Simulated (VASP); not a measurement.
# TaGa3 (I4/mmm) in VASP: electric field gradients with PBEsol

Aim: the electric field gradients of TaGa3 with PBEsol.

Everything below comes from runs of VASP 6.6.1. Logs are shortened: lines on timing, memory, paths and dates and some standing lists are left out, and cuts for length are marked.

## Step 1: The cell of the first run

The structure is tetragonal, space group I4/mmm (No. 139). Conventional cell: a = 3.846 Å, b = 3.846 Å, c = 8.819 Å, α = 90.00°, β = 90.00°, γ = 90.00°. Ta (site symmetry 4/mmm) has 12 Ga at 2.72 to 2.93 Å within 3.6 Å. Within 3.6 Å of Ga (site symmetry -4m2) lie 8 Ga at 2.72 to 2.93 Å and 4 Ta at 2.93 Å. Ga (site symmetry 4/mmm) has 4 Ta at 2.72 Å and 8 Ga at 2.93 Å within 3.6 Å.

## Step 2: Electric field gradients, PBEsol (16.30 Å³/atom)

Contents of INCAR:

```
ALGO = Normal
EDIFF = 1E-8
ENCUT = 520
GGA = PS
ISIF = 2
ISMEAR = -1
LASPH = True
LCHARG = False
LEFG = True
LREAL = False
LWAVE = False
NBANDS = 33
NELM = 60
PREC = Accurate
SIGMA = 0.05
```

Contents of KPOINTS:

```
k-points
0
Gamma
  14 14 14
```

Contents of POSCAR:

```
TaGa3
1.0
   -1.9229765484      1.9229765484      4.4092697254
    1.9229765484     -1.9229765484      4.4092697254
    1.9229765484      1.9229765484     -4.4092697254
Ta Ga
1 3
Direct
    0.0000000000      0.0000000000      0.0000000000
    0.7500000000      0.2500000000      0.5000000000
    0.2500000000      0.7500000000      0.5000000000
    0.5000000000      0.5000000000      0.0000000000
```

Potentials or basis: VASP PAW PBE potentials, release 64 (Ta_pv, Ga_d).

Launch:

```
$ cat potpaw_PBE.64/Ta_pv/POTCAR potpaw_PBE.64/Ga_d/POTCAR > POTCAR
$ mpirun -np 1 vasp_std > vasp.out
```

OUTCAR:

```text
EDIFF = 1E-8
   ENCUT = 520
   GGA = PS
   ISIF = 2
   ISMEAR = -1
   LASPH = True
   LREAL = False
   NELM = 60
   PREC = Accurate

 ion  position               nearest neighbor table
   1  0.000  0.000  0.000-   4 2.72   4 2.72   4 2.72   4 2.72   3 2.93   2 2.93   3 2.93   3 2.93
                             2 2.93   2 2.93   3 2.93   2 2.93
   2  0.750  0.250  0.500-   3 2.72   3 2.72   3 2.72   3 2.72   1 2.93   1 2.93   1 2.93   1 2.93

   3  0.250  0.750  0.500-   2 2.72   2 2.72   2 2.72   2 2.72   1 2.93   1 2.93   1 2.93   1 2.93

   4  0.500  0.500  0.000-   1 2.72   1 2.72   1 2.72   1 2.72

  LATTYP: Found a body centered tetragonal cell.
 ALAT       =     3.8459530968
 C/A-ratio  =     2.2929399368

  Lattice vectors:

 A1 = (  -1.9229765484,   1.9229765484,   4.4092697254)
 A2 = (   1.9229765484,  -1.9229765484,   4.4092697254)
 A3 = (   1.9229765484,   1.9229765484,  -4.4092697254)

Analysis of symmetry for initial positions (statically):
=====================================================================
 Subroutine PRICEL returns:
 Original cell was already a primitive cell.

 Routine SETGRP: Setting up the symmetry group for a
 body centered tetragonal supercell.

 Subroutine GETGRP returns: Found 16 space group operations
 (whereof 16 operations were pure point group operations)
 out of a pool of 16 trial point group operations.

The static configuration has the point symmetry D_4h.

Analysis of symmetry for dynamics (positions and initial velocities):
=====================================================================
 Subroutine PRICEL returns:
 Original cell was already a primitive cell.

 Routine SETGRP: Setting up the symmetry group for a
 body centered tetragonal supercell.

 Subroutine GETGRP returns: Found 16 space group operations
 (whereof 16 operations were pure point group operations)
 out of a pool of 16 trial point group operations.

The dynamic configuration has the point symmetry D_4h.

 Subroutine INISYM returns: Found 16 space group operations
 (whereof 16 operations are pure point group operations),
 and found     1 'primitive' translations

----------------------------------------------------------------------------------------

                                     Primitive cell

  volume of cell :      65.2191

  direct lattice vectors                    reciprocal lattice vectors
    -1.922976548  1.922976548  4.409269725     0.000000000  0.260013571  0.113397463
     1.922976548 -1.922976548  4.409269725     0.260013571  0.000000000  0.113397463
     1.922976548  1.922976548 -4.409269725     0.260013571  0.260013571  0.000000000

  length of vectors
     5.180476534  5.180476534  5.180476534     0.283665370  0.283665370  0.367714719

  position of ions in fractional coordinates (direct lattice)
     0.000000000  0.000000000  0.000000000
     0.750000000  0.250000000  0.500000000
     0.250000000  0.750000000  0.500000000
     0.500000000  0.500000000  0.000000000

  ion indices of the primitive-cell ions
   primitive index   ion index
                 1           1
                 2           2
                 3           3
                 4           4

----------------------------------------------------------------------------------------

 KPOINTS: k-points

Automatic generation of k-mesh.
 Grid dimensions read from file:
 generate k-points for:   14   14   14

 Generating k-lattice:

  Cartesian coordinates                     Fractional coordinates (reciprocal lattice)
     0.000000000  0.018572398  0.008099819     0.071428571  0.000000000  0.000000000
     0.018572398  0.000000000  0.008099819     0.000000000  0.071428571  0.000000000
     0.018572398  0.018572398  0.000000000     0.000000000  0.000000000  0.071428571

  Length of vectors
     0.020261812  0.020261812  0.026265337

  Shift w.r.t. Gamma in fractional coordinates (k-lattice)
     0.000000000  0.000000000  0.000000000

 Subroutine IBZKPT returns following result:
 ===========================================

 Found    244 irreducible k-points:

 Following reciprocal coordinates:
            Coordinates               Weight
  0.000000  0.000000  0.000000      1.000000
  0.071429  0.000000  0.000000      8.000000
  0.142857  0.000000 -0.000000      8.000000
  0.214286 -0.000000  0.000000      8.000000
  0.285714  0.000000  0.000000      8.000000
  0.357143 -0.000000  0.000000      8.000000
[... 16 lines left out ...]
  0.214286  0.142857  0.000000     16.000000
  0.285714  0.142857  0.000000     16.000000
 [... further k-points ...]
   k-points           NKPTS =    244   k-points in BZ     NKDIM =    244   number of bands    NBANDS=     33
   number of dos      NEDOS =    301   number of ions     NIONS =      4
   total plane-waves  NPLWV =  64000
   dimension x,y,z NGX =    40 NGY =   40 NGZ =   40
   dimension x,y,z NGXF=    80 NGYF=   80 NGZF=   80
   ions per type =               1   3
   NGX,Y,Z   is equivalent  to a cutoff of  12.84, 12.84, 12.84 a.u.
   NGXF,Y,Z  is equivalent  to a cutoff of  25.67, 25.67, 25.67 a.u.
 SYSTEM =  unknown system
   PREC   = accura    normal or accurate (medium, high low for compatibility)
   ISTART =      0    job   : 0-new  1-cont  2-samecut
   ICHARG =      2    charge: 1-file 2-atom 10-const
   ISPIN  =      1    spin polarized calculation?
   LNONCOLLINEAR =      F non collinear calculations
   LSORBIT =      F    spin-orbit coupling
   LASPH  =      T    aspherical Exc in radial PAW
   ENCUT  =  520.0 eV  38.22 Ry    6.18 a.u.   9.63  9.63  9.63*2*pi/ulx,y,z
   NELM   =     60;   NELMIN=  2; NELMDL= -5     # of ELM steps
   EDIFF  = 0.1E-07   stopping-criterion for ELM
   LREAL  =      F    real-space projection
   EDIFFG = 0.1E-06   stopping-criterion for IOM
   NSW    =      0    number of steps for IOM
   IBRION =     -1    ionic relax: 0-MD 1-quasi-New 2-CG
   NFREE  =      0    steps in history (QN), initial steepest desc. (CG)
   ISIF   =      2    stress and relaxation
   ISYM   =      2    0-nonsym 1-usesym 2-fastsym
   POTIM  = 0.5000    time-step for ionic-motion
   TEBEG  =    0.0;   TEEND  =   0.0 temperature during run
   PSTRESS=    0.0 pullay stress
   NELECT =      50.0000    total number of electrons
   NUPDOWN=      -1.0000    fix difference up-down
   EMIN   =  10.00;   EMAX   =-10.00  energy-range for DOS
   EFERMI =   0.00;   METHOD = LEGACY
   ISMEAR =    -1;   SIGMA  =   0.05  broadening in eV -4-tet -1-fermi 0-gaus
   EFERMI_NEDOS =   21; number of points for ismear=-14 and -15
   IALGO  =     38    algorithm
   IMIX   =      4    mixing-type and parameters
     AMIX     =   0.40;   BMIX     =  1.00
     AMIX_MAG =   1.60;   BMIX_MAG =  1.00
  volume/ion in A,a.u.               =      16.30       110.03
  Fermi-wavevector in a.u.,A,eV,Ry     =   1.498327  2.831428 30.544861  2.244984
  Thomas-Fermi vector in A             =   2.610100
   LORBIT       =      0    0 simple, 1 ext, 2 COOP (PROOUT), +10 PAW based schemes
   GGA     = PS    functional components
   LHFCALC =     F    Hartree Fock is set to
   AEXX    =    0.0000 exact exchange contribution
   IVDW    =     0    specifies the selected vdW correction
   LEPSILON=     F    determine dielectric tensor
   LRPA    =     F    only Hartree local field effects (RPA)
 non-spin polarized calculation
  energy-cutoff  :      520.00
  volume of cell :       65.22
 maximum number of plane-waves:      1786
   NGX = 19   NGY = 19   NGZ = 19

 number of electron      50.0000000 magnetization

 Free energy of the ion-electron system (eV)
  ---------------------------------------------------
  ext. energy  EPLUGINS =         0.00000000
  ---------------------------------------------------
  free energy    TOTEN  =       -23.43166641 eV

  energy without entropy =      -23.42326076  energy(sigma->0) =      -23.42746359

 E-fermi :   7.1704     XC(G=0): -12.2804

 val. band max:        7.1691139027   @ k =  -0.0714  -0.2857   0.0714
 cond. band min:       7.1747748406   @ k =  -0.3571   0.5000   0.3571
 fundamental gap:      0.0056609379
 Fermi energy:         7.1704131903

 k-point     1 :       0.0000    0.0000    0.0000
  band No.  band energies     occupation
      1     -27.7899      2.00000
      2     -27.7899      2.00000
      3     -27.6050      2.00000
      4      -8.3389      2.00000
      5      -8.2497      2.00000
      6      -8.2098      2.00000
[... 853 lines left out ...]
     32      12.9736      0.00000
     33      13.4128      0.00000

 [... further k-points ...]
[... 5 lines left out ...]
  --------------------------------------------------------------------------------------
  -------------------------------------------------------------------------------------
  Total       -2.8003837     -2.8003837     -2.8319287      0.0000000     -0.0000000      0.0000000
  in kB      -68.7944632    -68.7944632    -69.5694016      0.0000000     -0.0000000      0.0000000
  external PRESSURE =     -69.0527760 kB  Pullay stress =       0.0000000 kB

 VOLUME and BASIS-vectors are now :
 -----------------------------------------------------------------------------
  energy-cutoff  :      520.00
  volume of cell :       65.22
      direct lattice vectors                 reciprocal lattice vectors
    -1.922976548  1.922976548  4.409269725     0.000000000  0.260013571  0.113397463
     1.922976548 -1.922976548  4.409269725     0.260013571  0.000000000  0.113397463
     1.922976548  1.922976548 -4.409269725     0.260013571  0.260013571  0.000000000

 POSITION                                       TOTAL-FORCE (eV/Angst)
 -----------------------------------------------------------------------------------
      0.00000      0.00000      0.00000        -0.000000      0.000000     -0.000000
      0.00000      1.92298      2.20463         0.000000      0.000000     -0.000000
      1.92298      0.00000      2.20463        -0.000000     -0.000000      0.000000
      0.00000      0.00000      4.40927        -0.000000      0.000000     -0.000000
 -----------------------------------------------------------------------------------
    total drift:                               -0.000000     -0.000000      0.000000

  FREE ENERGIE OF THE ION-ELECTRON SYSTEM (eV)
  ---------------------------------------------------
  free  energy   TOTEN  =       -23.4316664116 eV

  energy  without entropy=      -23.4232607625  energy(sigma->0) =      -23.42746359

 Electric field gradients (V/A^2)
---------------------------------------------------------------------
 ion       V_xx      V_yy      V_zz      V_xy      V_xz      V_yz
---------------------------------------------------------------------
   1      55.088    55.088  -110.176    -0.001    -0.000    -0.000
   2       9.010     9.010   -18.019    -0.001     0.001     0.001
   3       9.010     9.010   -18.019    -0.001     0.001     0.001
   4     -59.477   -59.477   118.954    -0.001     0.001     0.001
---------------------------------------------------------------------

 Electric field gradients after diagonalization (V/A^2)
 (convention: |V_zz| > |V_xx| > |V_yy|)
----------------------------------------------------------------------
 ion       V_xx      V_yy      V_zz     asymmetry (V_yy - V_xx)/ V_zz
----------------------------------------------------------------------
   1      55.089    55.088  -110.176       0.000
   2       9.011     9.009   -18.019       0.000
   3       9.011     9.009   -18.019       0.000
   4     -59.478   -59.476   118.954       0.000
----------------------------------------------------------------------

           NMR quadrupolar parameters

 Cq : quadrupolar parameter    Cq=e*Q*V_zz/h
 eta: asymmetry parameters     (V_yy - V_xx)/ V_zz
 Q  : nuclear electric quadrupole moment in mb (millibarn)
----------------------------------------------------------------------
 ion       Cq(MHz)       eta       Q (mb)
----------------------------------------------------------------------
   1      -0.266       0.000       1.000
   2      -0.044       0.000       1.000
   3      -0.044       0.000       1.000
   4       0.288       0.000       1.000
----------------------------------------------------------------------
```

Wall time 22 min (1 thread of Intel Xeon (Emerald Rapids), shared host); peak memory 0.58 GiB.

What came out:

- Free energy: -23.4317 eV
- Pressure: -6.9 GPa
- Band gap on the k mesh: zero (bands 25 and 26 overlap by 0.81 eV)
- Largest electric field gradient by atom: Ta -110.2; Ga -18.0, +119.0 (each value once) V/Å²

Levels at points of the mesh, in eV from the Fermi level:
```csv
k point,band 22,band 23,band 24,band 25,band 26,band 27,band 28,band 29
"(0.00, 0.00, 0.00)",-2.72,-2.38,-2.38,-0.60,0.50,1.31,1.31,3.26
"(0.50, 0.00, 0.00)",-4.66,-2.55,-1.51,-0.41,1.11,2.05,2.08,2.81
"(0.50, 0.50, 0.00)",-4.57,-3.76,-3.53,-2.36,1.37,1.63,1.67,2.77
"(0.50, 0.50, 0.50)",-1.80,-1.80,-1.32,0.16,0.16,0.53,2.85,3.64
```

Electric field gradients, principal values (V/Å²):
```csv
atom,least,middle,greatest (by size)
1 Ta,55.088,55.089,-110.176
2 Ga,9.009,9.011,-18.019
3 Ga,9.009,9.011,-18.019
4 Ga,-59.476,-59.478,118.954
```

Caveat: the cell stands under tension; without QUAD_EFG the Cq values of the log hold for a quadrupole moment of 1 mb, not for the nuclei; the PAW data sets were made with another functional, which shifts forces and pressure a little; spin-orbit coupling is left out, which moves the levels of the heavy elements.
